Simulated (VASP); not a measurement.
# AlIr (Pm-3m) in VASP: further runs, part 2 of 2

VASP 6.6.1.

**4. Single point, PBEsol (volume scaled by 0.8)**

INCAR reads:

```
ALGO     = Normal         # electronic algorithm
EDIFF    = 1E-7           # SCF threshold, eV
ENCUT    = 520            # plane-wave cutoff, eV
GGA      = PS             # functional
ISIF     = 2              # what is computed and relaxed
ISMEAR   = -1             # smearing method
LASPH    = True           # aspherical terms in the spheres
LCHARG   = True           # write CHGCAR
LELF     = True           # ELF
LREAL    = False          # projectors in reciprocal space
LVHAR    = True         
LWAVE    = False          # write WAVECAR
NBANDS   = 13             # bands
NELM     = 100            # most SCF steps
PREC     = Accurate       # precision mode
SIGMA    = 0.05           # smearing width, eV
```

KPOINTS reads:

```
k-points
0
Gamma
  12 12 12
```

POSCAR reads:

```
AlIr
1.0
    2.7798984707      0.0000000000      0.0000000000
    0.0000000000      2.7798984707      0.0000000000
    0.0000000000      0.0000000000      2.7798984707
Al Ir
1 1
Direct
    0.0000000000      0.0000000000      0.0000000000
    0.5000000000      0.5000000000      0.5000000000
```

Potentials or basis: VASP PAW PBE potentials, release 64 (Al, Ir).

Run with:

```sh
cat potpaw_PBE.64/Al/POTCAR potpaw_PBE.64/Ir/POTCAR > POTCAR
mpirun -np 1 vasp_std > vasp.out
```

OUTCAR:

```text
EDIFF = 1E-7
   ENCUT = 520
   GGA = PS
   ISIF = 2
   ISMEAR = -1
   LASPH = True
   LREAL = False
   NELM = 100
   PREC = Accurate

 ion  position               nearest neighbor table
   1  0.000  0.000  0.000-   2 2.41   2 2.41   2 2.41   2 2.41   2 2.41   2 2.41   2 2.41   2 2.41

   2  0.500  0.500  0.500-   1 2.41   1 2.41   1 2.41   1 2.41   1 2.41   1 2.41   1 2.41   1 2.41

  LATTYP: Found a simple cubic cell.
 ALAT       =     2.7798984707

  Lattice vectors:

 A1 = (   2.7798984707,   0.0000000000,   0.0000000000)
 A2 = (   0.0000000000,   2.7798984707,   0.0000000000)
 A3 = (   0.0000000000,   0.0000000000,   2.7798984707)

Analysis of symmetry for initial positions (statically):
=====================================================================
 Subroutine PRICEL returns:
 Original cell was already a primitive cell.

 Routine SETGRP: Setting up the symmetry group for a
 simple cubic supercell.

 Subroutine GETGRP returns: Found 48 space group operations
 (whereof 48 operations were pure point group operations)
 out of a pool of 48 trial point group operations.

The static configuration has the point symmetry O_h .

Analysis of symmetry for dynamics (positions and initial velocities):
=====================================================================
 Subroutine PRICEL returns:
 Original cell was already a primitive cell.

 Routine SETGRP: Setting up the symmetry group for a
 simple cubic supercell.

 Subroutine GETGRP returns: Found 48 space group operations
 (whereof 48 operations were pure point group operations)
 out of a pool of 48 trial point group operations.

The dynamic configuration has the point symmetry O_h .

 Subroutine INISYM returns: Found 48 space group operations
 (whereof 48 operations are pure point group operations),
 and found     1 'primitive' translations

[... 115 lines left out ...]
  volume/ion in A,a.u.               =      10.74        72.49
  Fermi-wavevector in a.u.,A,eV,Ry     =   1.348258  2.547838 24.732662  1.817799
  Thomas-Fermi vector in A             =   2.475942
   LORBIT       =      0    0 simple, 1 ext, 2 COOP (PROOUT), +10 PAW based schemes
   GGA     = PS    functional components
   LHFCALC =     F    Hartree Fock is set to
   AEXX    =    0.0000 exact exchange contribution
   IVDW    =     0    specifies the selected vdW correction
   LEPSILON=     F    determine dielectric tensor
   LRPA    =     F    only Hartree local field effects (RPA)
 non-spin polarized calculation
  energy-cutoff  :      520.00
  volume of cell :       21.48
 maximum number of plane-waves:       592
 NGX is ok and might be reduce to    24
   NGX = 11   NGY = 11   NGZ = 11

 number of electron      12.0000001 magnetization

 Free energy of the ion-electron system (eV)
  ---------------------------------------------------
  ext. energy  EPLUGINS =         0.00000000
  ---------------------------------------------------
  free energy    TOTEN  =       -14.59296295 eV

  energy without entropy =      -14.59095388  energy(sigma->0) =      -14.59195842

 E-fermi :  14.7350     XC(G=0): -13.9028

 val. band max:       14.7036096756   @ k =   0.5000   0.4167   0.0833
 cond. band min:      14.8229310751   @ k =   0.4167   0.4167   0.0000
 fundamental gap:      0.1193213995
 Fermi energy:        14.7349962809

 k-point     1 :       0.0000    0.0000    0.0000
  band No.  band energies     occupation
      1      -0.0654      2.00000
      2       6.5148      2.00000
      3       6.5148      2.00000
      4      12.2422      2.00000
      5      12.2422      2.00000
      6      12.2422      2.00000
      7      19.3512      0.00000
      8      19.3512      0.00000
      9      19.3512      0.00000
     10      25.2390      0.00000
     11      25.2390      0.00000
     12      29.9033      0.00000
     13      33.7908      0.00000
[... 354 lines left out ...]
  band No.  band energies     occupation
      1       4.5360      2.00000
      2       6.1609      2.00000
      3       9.3401      2.00000
      4       9.9685      2.00000
      5      10.0842      2.00000
      6      10.5744      2.00000
      7      15.1604      0.00040
      8      18.6321      0.00000
      9      22.1883      0.00000
     10      25.7997      0.00000
     11      26.4772      0.00000
     12      30.0243      0.00000
     13      30.0309      0.00000

 [... further k-points ...]
[... 5 lines left out ...]
  --------------------------------------------------------------------------------------
  -------------------------------------------------------------------------------------
  Total       12.0332423     12.0332423     12.0332423      0.0000000      0.0000000      0.0000000
  in kB      897.4421058    897.4421058    897.4421058      0.0000000      0.0000000      0.0000000
  external PRESSURE =     897.4421058 kB  Pullay stress =       0.0000000 kB

 VOLUME and BASIS-vectors are now :
 -----------------------------------------------------------------------------
  energy-cutoff  :      520.00
  volume of cell :       21.48
      direct lattice vectors                 reciprocal lattice vectors
     2.779898471  0.000000000  0.000000000     0.359725368  0.000000000  0.000000000
     0.000000000  2.779898471  0.000000000     0.000000000  0.359725368  0.000000000
     0.000000000  0.000000000  2.779898471     0.000000000  0.000000000  0.359725368

 POSITION                                       TOTAL-FORCE (eV/Angst)
 -----------------------------------------------------------------------------------
      0.00000      0.00000      0.00000         0.000000      0.000000      0.000000
      1.38995      1.38995      1.38995         0.000000      0.000000      0.000000
 -----------------------------------------------------------------------------------
    total drift:                                0.000000     -0.000000     -0.000000

  FREE ENERGIE OF THE ION-ELECTRON SYSTEM (eV)
  ---------------------------------------------------
  free  energy   TOTEN  =       -14.5929629522 eV

  energy  without entropy=      -14.5909538810  energy(sigma->0) =      -14.59195842
```

stdout:

```text
POSCAR found type information on POSCAR AlIr
 POSCAR found :  2 types and       2 ions
 scaLAPACK will be used
 -----------------------------------------------------------------------------
|                                                                             |
|                                                                             |
|     You enforced a specific xc type in the INCAR file but a different       |
|     I HOPE YOU KNOW WHAT YOU ARE DOING!                                     |
|                                                                             |
 -----------------------------------------------------------------------------

 LDA part: xc-table for (Slater+PW92), standard interpolation
 POSCAR, INCAR and KPOINTS ok, starting setup
 FFT: planning ... GRIDC
 FFT: planning ... GRID_SOFT
 FFT: planning ... GRID
 WAVECAR not read
 entering main loop
```

Run time: 9.8 s. Hardware: 1 thread of Intel Xeon 6975P-C, shared host; peak memory 0.16 GiB.

What came out:

* Free energy: -14.5930 eV
* Pressure: 89.7 GPa
* Band gap on the k mesh: zero (band 6 reaches 16.44 eV, above the bottom of band 7 at 14.45 eV)

Caveat: the cell differs from its parent crystal (volume scaled by 0.8); the PAW data sets were made with another functional, which shifts forces and pressure a little; spin-orbit coupling is left out, which moves the levels of the heavy elements.

**5. Single point, PBEsol**

This run uses another cell than the first one, of 11.41 Å³/atom, 1.700 times its volume.

INCAR reads:

```
SYSTEM = AlIr
  ALGO = Normal
  EDIFF = 1E-7
  ENCUT = 520
  GGA = PS
  ISIF = 2
  ISMEAR = -1
  LASPH = .True.
  LCHARG = .False.
  LREAL = .False.
  LWAVE = .False.
  NBANDS = 13
  NELM = 80
  PREC = Accurate
  SIGMA = 0.05
```

KPOINTS reads:

```
k-points
0
Gamma
  12 12 12
  0 0 0
```

POSCAR reads:

```
AlIr
1.0
    2.8366466939      0.0000000000      0.0000000000
    0.0000000000      2.8366466939      0.0000000000
    0.0000000000      0.0000000000      2.8366466939
Al Ir
1 1
Direct
    0.0000000000      0.0000000000      0.0000000000
    0.5000000000      0.5000000000      0.5000000000
```

Run with:

```sh
cat potpaw_PBE.64/Al/POTCAR potpaw_PBE.64/Ir/POTCAR > POTCAR
mpirun -np 1 vasp_std > vasp.out
```

Run time: 12 s. Hardware: 1 thread of Intel Xeon 6975P-C, shared host; peak memory 0.16 GiB.

Results (log left out):

| Item | Value |
| --- | --- |
| Free energy | -15.1998 eV |
| Pressure | 56.6 GPa |
| Band gap on the k mesh | zero (band 6 reaches 15.11 eV, above the bottom of band 7 at 13.28 eV) |

Levels at points of the mesh, in eV from the Fermi level:
| k point | band 2 | band 3 | band 4 | band 5 | band 6 | band 7 | band 8 | band 9 | band 10 | band 11 |
| --- | --- | --- | --- | --- | --- | --- | --- | --- | --- | --- |
| (0.00, 0.00, 0.00) | -7.50 | -7.50 | -2.28 | -2.28 | -2.28 | 4.53 | 4.53 | 4.53 | 10.36 | 10.36 |
| (0.50, 0.00, 0.00) | -8.23 | -6.51 | -4.71 | -4.71 | -1.89 | 0.39 | 5.23 | 9.45 | 9.45 | 12.46 |
| (0.50, 0.50, 0.00) | -7.17 | -4.23 | -4.23 | -3.98 | -3.98 | -0.28 | 2.79 | 6.63 | 9.90 | 13.23 |
| (0.50, 0.50, 0.50) | -8.41 | -8.41 | -0.13 | -0.13 | 1.56 | 1.78 | 1.78 | 1.78 | 8.11 | 8.95 |

Caveat: the PAW data sets were made with another functional, which shifts forces and pressure a little; spin-orbit coupling is left out, which moves the levels of the heavy elements.
